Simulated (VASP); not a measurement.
# NiO2: band edges, masses and strain, part 3 of 3

Aim: the gap of NiO2, the masses at its band edges and their response to strain. The start is a computed cell from the Materials Project.

VASP 6.6.1, plane waves and PAW; the level of theory is named at each step.

Still holding for the runs below: This run has no spin polarisation, although Ni can carry a moment.

So far. Step 12 (Bands of the strained cell, strain hydrostatic 0.5 %): On this path the gap is indirect, 1.11 eV, with the valence top between P1 and Z and the conduction bottom between P1 and Z. The least direct gap is 1.42 eV. Step 16 (Bands of the strained cell, strain along x 0.5 %): The run ends at a pressure of -3.14 GPa, with forces up to 0.0031 eV/Å.

### 18. Bands of the strained cell

File INCAR:

```
SYSTEM = NiO2
PREC = Accurate
ENCUT = 520
EDIFF = 1E-06
NELM = 100
ISMEAR = 0
SIGMA = 0.02
LREAL = .FALSE.
ALGO = Normal
GGA = CA
NBANDS = 24
LASPH = .TRUE.
LORBIT = 11
LWAVE = .FALSE.
LCHARG = .FALSE.
KPAR = 4
ISIF = 2
```

File POSCAR:

```
NiO2
1.0
    1.4021288560      0.8054718746      6.9742950000
   -1.4021288560      0.8054718746      6.9742950000
    0.0000000000     -1.6109437493      6.9742950000
Ni O
1 2
Direct
    0.0000000000      0.0000000000      0.0000000000
    0.6230453931      0.6230453931      0.6240504682
    0.3769546069      0.3769546069      0.3759495318
```

File KPOINTS:

```
Automatic mesh
0
Gamma
12 12 12
0 0 0
```

File KPOINTS_OPT:

```
Line mode
16
Line-mode
Reciprocal
  0.00000000   0.00000000   0.00000000 GAMMA
 -0.50000000  -0.50000000   0.00000000 Y

 -0.50000000  -0.50000000   0.00000000 Y
 -0.33777943  -0.33777943   0.17555886 F

 -0.33777943  -0.33777943   0.17555886 F
  0.00000000   0.00000000   0.50000000 L

  0.00000000   0.00000000   0.50000000 L
 -0.17480883   0.17480883   0.50000000 I

  0.17480883   0.82519117   0.50000000 I1
  0.50000000   0.50000000   0.50000000 Z

  0.50000000   0.50000000   0.50000000 Z
  0.33777943   0.33777943   0.82444114 F1

 -0.50000000  -0.50000000   0.00000000 Y
 -0.66133615  -0.33866385   0.00000000 X1

 -0.33866385   0.33866385   0.00000000 X
  0.00000000   0.00000000   0.00000000 GAMMA

  0.00000000   0.00000000   0.00000000 GAMMA
 -0.50000000   0.00000000   0.00000000 N

  0.00000000   0.50000000   0.50000000 M
  0.00000000   0.00000000   0.00000000 GAMMA
```

Potentials, in the order of the species: Ni and O (LDA family, release 64).

Command:

```console
> mpirun -np 4 vasp_std
```

The job ended after 8.3 min (4 MPI ranks of AMD EPYC 9R45, shared host; peak memory 3.5 GiB).

The electronic bands at the labelled points (eV, zero at the valence-band top; v1 is the highest filled band, c1 the lowest empty one):

| point | v4 | v3 | v2 | v1 | c1 | c2 | c3 |
| --- | --- | --- | --- | --- | --- | --- | --- |
| Γ | -1.36 | -1.11 | -1.08 | -0.06 | 2.37 | 2.37 | 6.95 |
| 0.53 of the way | -1.44 | -0.86 | -0.68 | -0.33 | 1.16 | 2.13 | 9.06 |
| Y | -1.76 | -1.70 | -1.63 | -0.97 | 1.64 | 2.26 | 12.24 |
| 0.47 of the way | -1.76 | -1.70 | -1.62 | -0.97 | 1.64 | 2.26 | 12.18 |
| F | -1.75 | -1.73 | -1.60 | -0.97 | 1.64 | 2.26 | 12.02 |
| 0.53 of the way | -1.76 | -1.71 | -1.62 | -0.97 | 1.64 | 2.26 | 12.03 |
| L | -1.76 | -1.70 | -1.63 | -0.97 | 1.65 | 2.26 | 12.09 |
| 0.53 of the way | -2.34 | -1.71 | -1.09 | -0.60 | 1.61 | 1.76 | 13.12 |
| I | -2.77 | -1.80 | -0.74 | -0.66 | 1.54 | 1.55 | 13.81 |
| jump to I1 | -2.77 | -1.80 | -0.74 | -0.66 | 1.54 | 1.55 | 13.81 |
| 0.53 of the way | -1.42 | -0.97 | -0.36 | -0.35 | 1.31 | 1.84 | 9.09 |
| Z | -1.41 | -1.11 | -1.08 | -0.04 | 2.37 | 2.37 | 7.66 |
| 0.47 of the way | -1.41 | -0.78 | -0.62 | -0.21 | 1.23 | 2.13 | 8.74 |
| F1 | -1.75 | -1.73 | -1.60 | -0.97 | 1.64 | 2.26 | 12.02 |
| jump to Y | -1.76 | -1.70 | -1.63 | -0.97 | 1.64 | 2.26 | 12.24 |
| 0.47 of the way | -2.22 | -1.68 | -1.20 | -0.66 | 1.62 | 1.89 | 12.75 |
| X1 | -2.77 | -1.81 | -0.72 | -0.68 | 1.54 | 1.56 | 13.93 |
| jump to X | -2.77 | -1.81 | -0.72 | -0.68 | 1.54 | 1.56 | 13.93 |
| 0.47 of the way | -1.46 | -1.24 | -0.61 | -0.28 | 1.36 | 1.72 | 9.58 |
| Γ | -1.36 | -1.11 | -1.08 | -0.06 | 2.37 | 2.37 | 6.95 |
| 0.47 of the way | -1.42 | -0.78 | -0.61 | -0.25 | 1.21 | 2.14 | 8.50 |
| N | -1.76 | -1.72 | -1.63 | -0.99 | 1.63 | 2.27 | 12.12 |
| jump to M | -1.76 | -1.72 | -1.63 | -0.99 | 1.62 | 2.27 | 12.24 |
| 0.47 of the way | -1.46 | -0.86 | -0.67 | -0.35 | 1.15 | 2.13 | 9.04 |
| Γ | -1.36 | -1.11 | -1.08 | -0.06 | 2.37 | 2.37 | 6.95 |

Of the projections kept (Ni, O), the largest for each band there; the rest of the weight can lie on other orbitals:

```
point       v4       v3       v2       v1       c1       c2       c3
    Γ   O 1.00   O 0.92   O 0.93  Ni 0.75  Ni 0.51  Ni 0.51   O 0.65
    Y  Ni 1.00   O 0.93  Ni 0.97  Ni 0.84  Ni 0.53  Ni 0.50  Ni 0.62
    F  Ni 0.99   O 0.68  Ni 0.80  Ni 0.83  Ni 0.53  Ni 0.50  Ni 0.66
    L  Ni 1.00   O 0.93  Ni 0.97  Ni 0.84  Ni 0.52  Ni 0.50  Ni 0.64
    I   O 0.81  Ni 0.99  Ni 0.74  Ni 0.74  Ni 0.54  Ni 0.55   O 0.69
   I1   O 0.81  Ni 0.99  Ni 0.74  Ni 0.74  Ni 0.54  Ni 0.55   O 0.69
```

Between step 10 and this run (strain along y -0.5 %) the value for the least gap on mesh and path moves from 1.17 eV to 1.15 eV.

### 19. Strained cell, atoms relaxed

Edit INCAR of step 18 so:

```diff
@@ -10,3 +10,3 @@
 GGA = CA
-NBANDS = 24
+NBANDS = 17
 LASPH = .TRUE.
@@ -16,2 +16,5 @@
 KPAR = 4
+IBRION = 2
+NSW = 30
 ISIF = 2
+EDIFFG = -0.003
```

File POSCAR:

```
NiO2
1.0
    1.4021288560      0.8135670694      6.9742950000
   -1.4021288560      0.8135670694      6.9742950000
    0.0000000000     -1.6271341387      6.9742950000
Ni O
1 2
Direct
    0.0000000000      0.0000000000      0.0000000000
    0.6235508795      0.6235508795      0.6235508795
    0.3764491205      0.3764491205      0.3764491205
```

KPOINTS is that of step 18.

Command:

```console
> mpirun -np 4 vasp_std
```

Elapsed: 9.7 min, on 4 MPI ranks; peak memory 2.3 GiB.

### 20. Bands of the strained cell

Edit INCAR of step 19 so:

```diff
@@ -10,3 +10,3 @@
 GGA = CA
-NBANDS = 17
+NBANDS = 24
 LASPH = .TRUE.
@@ -16,5 +16,2 @@
 KPAR = 4
-IBRION = 2
-NSW = 30
 ISIF = 2
-EDIFFG = -0.003
```

File POSCAR:

```
NiO2
1.0
    1.4021288560      0.8135670694      6.9742950000
   -1.4021288560      0.8135670694      6.9742950000
    0.0000000000     -1.6271341387      6.9742950000
Ni O
1 2
Direct
    0.0000000000      0.0000000000      0.0000000000
    0.6240211583      0.6240211583      0.6231012918
    0.3759788417      0.3759788417      0.3768987082
```

KPOINTS is that of step 19.

File KPOINTS_OPT:

```
Line mode
16
Line-mode
Reciprocal
  0.00000000   0.00000000   0.00000000 GAMMA
 -0.50000000  -0.50000000   0.00000000 Y

 -0.50000000  -0.50000000   0.00000000 Y
 -0.33786925  -0.33786925   0.17573850 F

 -0.33786925  -0.33786925   0.17573850 F
  0.00000000   0.00000000   0.50000000 L

  0.00000000   0.00000000   0.50000000 L
 -0.17647558   0.17647558   0.50000000 I

  0.17647558   0.82352442   0.50000000 I1
  0.50000000   0.50000000   0.50000000 Z

  0.50000000   0.50000000   0.50000000 Z
  0.33786925   0.33786925   0.82426150 F1

 -0.50000000  -0.50000000   0.00000000 Y
 -0.66300290  -0.33699710   0.00000000 X1

 -0.33699710   0.33699710   0.00000000 X
  0.00000000   0.00000000   0.00000000 GAMMA

  0.00000000   0.00000000   0.00000000 GAMMA
 -0.50000000   0.00000000   0.00000000 N

  0.00000000   0.50000000   0.50000000 M
  0.00000000   0.00000000   0.00000000 GAMMA
```

Command:

```console
> mpirun -np 4 vasp_std
```

Wall time 7.5 min (4 MPI ranks); peak memory 3.5 GiB.

The run ends at a pressure of -3.14 GPa, with forces up to 0.0031 eV/Å.

### 21. Strained cell, atoms relaxed

Edit INCAR of step 20 so:

```diff
@@ -10,3 +10,3 @@
 GGA = CA
-NBANDS = 24
+NBANDS = 17
 LASPH = .TRUE.
@@ -16,2 +16,5 @@
 KPAR = 4
+IBRION = 2
+NSW = 30
 ISIF = 2
+EDIFFG = -0.003
```

File POSCAR:

```
NiO2
1.0
    1.4021288560      0.8095194720      6.9394235250
   -1.4021288560      0.8095194720      6.9394235250
    0.0000000000     -1.6190389440      6.9394235250
Ni O
1 2
Direct
    0.0000000000      0.0000000000      0.0000000000
    0.6235508795      0.6235508795      0.6235508795
    0.3764491205      0.3764491205      0.3764491205
```

KPOINTS is that of step 20.

Command:

```console
> mpirun -np 4 vasp_std
```

It took 2.8 min on 4 MPI ranks; peak memory 1.5 GiB; 11 min of CPU time.

### 22. Bands of the strained cell

Edit INCAR of step 21 so:

```diff
@@ -10,3 +10,3 @@
 GGA = CA
-NBANDS = 17
+NBANDS = 24
 LASPH = .TRUE.
@@ -16,5 +16,2 @@
 KPAR = 4
-IBRION = 2
-NSW = 30
 ISIF = 2
-EDIFFG = -0.003
```

File POSCAR:

```
NiO2
1.0
    1.4021288560      0.8095194720      6.9394235250
   -1.4021288560      0.8095194720      6.9394235250
    0.0000000000     -1.6190389440      6.9394235250
Ni O
1 2
Direct
    0.0000000000      0.0000000000      0.0000000000
    0.6233325222      0.6233325222      0.6233325222
    0.3766674778      0.3766674778      0.3766674778
```

KPOINTS is that of step 21.

File KPOINTS_OPT:

```
Line mode
16
Line-mode
Reciprocal
  0.00000000   0.00000000   0.00000000 GAMMA
  0.50000000   0.00000000   0.00000000 L

  0.50000000   0.00000000   0.00000000 L
  0.50000000   0.17573895  -0.17573895 B1

  0.82426105   0.50000000   0.17573895 B
  0.50000000   0.50000000   0.50000000 Z

  0.50000000   0.50000000   0.50000000 Z
  0.00000000   0.00000000   0.00000000 GAMMA

  0.00000000   0.00000000   0.00000000 GAMMA
  0.33786947   0.00000000  -0.33786947 X

  0.66213053   0.33786947   0.00000000 Q
  0.50000000   0.50000000   0.00000000 F

  0.50000000   0.50000000   0.00000000 F
  0.66213053   0.66213053   0.17573895 P1

  0.66213053   0.66213053   0.17573895 P1
  0.50000000   0.50000000   0.50000000 Z

  0.50000000   0.00000000   0.00000000 L
  0.82426105   0.33786947   0.33786947 P
```

Command:

```console
> mpirun -np 4 vasp_std
```

It took 3.2 min on 4 MPI ranks; peak memory 1.9 GiB; 13 min of CPU time.

The electronic bands at the labelled points (eV, zero at the valence-band top; v1 is the highest filled band, c1 the lowest empty one):

```csv
point,v4,v3,v2,v1,c1,c2,c3
Γ,-1.36,-1.11,-1.11,-0.06,2.36,2.36,6.93
0.53 of the way,-1.46,-0.87,-0.66,-0.36,1.15,2.12,8.86
L,-1.77,-1.70,-1.63,-0.99,1.61,2.25,12.07
0.47 of the way,-2.26,-1.69,-1.17,-0.64,1.58,1.83,12.89
B1,-2.75,-1.80,-0.75,-0.67,1.53,1.53,13.75
jump to B,-2.75,-1.80,-0.75,-0.67,1.53,1.53,13.75
0.47 of the way,-1.44,-1.17,-0.53,-0.29,1.32,1.74,9.49
Z,-1.41,-1.11,-1.11,-0.04,2.36,2.36,7.65
0.47 of the way,-1.39,-1.11,-1.11,-0.05,2.36,2.36,7.22
Γ,-1.36,-1.11,-1.11,-0.06,2.36,2.36,6.93
0.47 of the way,-1.42,-1.03,-0.41,-0.32,1.31,1.79,9.00
X,-2.76,-1.81,-0.73,-0.69,1.53,1.53,13.85
jump to Q,-2.76,-1.81,-0.73,-0.69,1.53,1.53,13.85
0.53 of the way,-2.22,-1.68,-1.21,-0.67,1.58,1.88,12.69
F,-1.77,-1.70,-1.63,-0.99,1.60,2.25,12.20
0.53 of the way,-1.76,-1.71,-1.62,-0.99,1.60,2.25,12.12
P1,-1.76,-1.73,-1.60,-0.98,1.60,2.25,11.98
0.47 of the way,-1.45,-0.85,-0.64,-0.33,1.14,2.12,9.02
Z,-1.41,-1.11,-1.11,-0.04,2.36,2.36,7.65
jump to L,-1.77,-1.70,-1.63,-0.99,1.61,2.25,12.07
0.47 of the way,-1.77,-1.71,-1.62,-0.99,1.61,2.25,12.00
P,-1.76,-1.73,-1.60,-0.98,1.60,2.25,11.98
```

Of the projections kept (Ni, O), the largest for each band there; the rest of the weight can lie on other orbitals:

```csv
point,v4,v3,v2,v1,c1,c2,c3
Γ,O 1.00,O 0.92,O 0.92,Ni 0.75,Ni 0.52,Ni 0.52,O 0.65
L,Ni 1.00,O 0.93,Ni 0.97,Ni 0.84,Ni 0.52,Ni 0.50,Ni 0.64
B1,O 0.81,Ni 0.99,Ni 0.74,Ni 0.74,Ni 0.55,Ni 0.54,O 0.69
B,O 0.81,Ni 0.99,Ni 0.74,Ni 0.74,Ni 0.55,Ni 0.54,O 0.69
Z,O 1.00,O 0.92,O 0.92,Ni 0.74,Ni 0.52,Ni 0.52,O 0.94
Γ,O 1.00,O 0.92,O 0.92,Ni 0.75,Ni 0.52,Ni 0.52,O 0.65
```

Between step 10 and this run (strain along z -0.5 %) the value for the least gap on mesh and path moves from 1.17 eV to 1.14 eV.

### 23. Strained cell, atoms relaxed

Edit INCAR of step 22 so:

```diff
@@ -10,3 +10,3 @@
 GGA = CA
-NBANDS = 24
+NBANDS = 17
 LASPH = .TRUE.
@@ -16,2 +16,5 @@
 KPAR = 4
+IBRION = 2
+NSW = 30
 ISIF = 2
+EDIFFG = -0.003
```

File POSCAR:

```
NiO2
1.0
    1.4021288560      0.8095194720      7.0091664750
   -1.4021288560      0.8095194720      7.0091664750
    0.0000000000     -1.6190389440      7.0091664750
Ni O
1 2
Direct
    0.0000000000      0.0000000000      0.0000000000
    0.6235508795      0.6235508795      0.6235508795
    0.3764491205      0.3764491205      0.3764491205
```

KPOINTS is that of step 22.

Command:

```console
> mpirun -np 4 vasp_std
```

Wall time 92 s (4 MPI ranks); peak memory 1.6 GiB.

The run was stopped at its time limit, by a STOPCAR file.

More ranks or a longer limit would be the way on.

### 24. Deformation of the gap

This step: gap under strain, LDA; plane waves and PAW (VASP 6.6.1).

The slopes are differences of the gaps above.

This step runs nothing: it gathers the runs above.

Linear strain along the axis, or along all three; slopes differ where strain splits an edge or moves it to another point. Gap under strain:

```
     strain  gap at -0.5 % (eV)  gap unstrained (eV)  gap at +0.5 % (eV)  slope under compression (eV per unit strain)  slope under tension (eV per unit strain)
hydrostatic               1.171                1.142               1.112                                         -5.84                                      -5.9
    along x               1.142                1.142               1.114                                         -0.06                                     -5.46
    along y               1.146                1.142               1.111                                         -0.92                                      -6.1
```

### 25. What came out

```json
{
 "gap, LDA": "1.14 eV",
 "gap with spin-orbit coupling": "1.14 eV",
 "electron masses, over edge bands and x, y, z, with spin-orbit coupling": "0.61 to 60 electron masses",
 "hole masses, over edge bands and x, y, z, with spin-orbit coupling": "3.0 to 20 electron masses"
}
```

**Reading.** In this R-3m structure, which need not be the stable phase, the LDA gap is 1.14 eV and indirect; the smallest direct gap is 1.44 eV. Spin-orbit coupling changes the gap by +0.01 eV. The two step lengths give masses within 5 % of each other, so the edges are near parabolic along x, y and z; other directions were not tested. An edge lies off the Cartesian axes of reciprocal space, where x, y and z need not be principal axes, so masses along them can mix longitudinal and transverse values. Stretching all axes by 0.5 % moves the gap by -29 meV. Where a small direct gap sets a mass, a semilocal functional that makes the gap too small makes the mass too light; phonons, excitons and temperature are left out.

[Lines on the potential files, build, host, timing and source positions are cut from VASP's logs without a mark.]

[Logs are printed without paths, hosts, clocks, repeated set-up lines and the standing remarks that a program may print on its own settings, such as how far it seeks lower states.]

[Hosts, paths, dates, database ids (printed as entryN), source tags and the programs' standing remarks are cut or masked in the printed files.]

[In band tables of VASP the shares of atoms and orbitals are scaled to a sum of 1 inside the atoms' spheres.]
